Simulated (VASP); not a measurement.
PbO2: single point with RPBE+U

The system is PbO2.

```
Pb O
1.0
     0.00000    2.70199    2.70199
     2.70199    0.00000    2.70199
     2.70199    2.70199    0.00000
Pb O
1 2
Direct
  0.00000 0.00000 0.00000
  0.25000 0.25000 0.25000
  0.75000 0.75000 0.75000
```

```
Program                : VASP 6.6.1
Task                   : single point
Functional             : RPBE
Potentials or basis    : VASP PAW PBE potentials, release 64 (Pb_d, O)
Cutoff                 : 600 eV
k mesh                 : 1 × 1 × 1, shifted
Occupations            : gaussian, width 0.0680285 eV
Spin                   : no spin polarisation
Hubbard terms          : O p U = 1.8 eV
Dipole correction      : no
Further INCAR settings : ALGO = Normal; EDIFF = 1e-06; NBANDS = 20
```

```yaml
Pressure: 21.4 GPa
```

Levels at points of the mesh, in eV from the Fermi level:
| k point | band 10 | band 11 | band 12 | band 13 | band 14 | band 15 | band 16 | band 17 |
| --- | --- | --- | --- | --- | --- | --- | --- | --- |
| (0.25, 0.25, 0.25) | -1.42 | -1.42 | -0.33 | -0.33 | 2.32 | 7.77 | 9.24 | 9.24 |

It took 6.3 s on 1 thread of Intel(R) Xeon(R) Platinum 8259CL CPU @ 2.50GHz (Skylake/Cascade Lake) (shared host), peak memory 0.17 GiB.

Caveat: the k points lie up to 2.01 Å⁻¹ apart, too coarse for converged energies, forces and pressures; the PAW data sets were made with another functional, which shifts forces and pressure a little; spin-orbit coupling is left out, which moves the levels of the heavy elements.
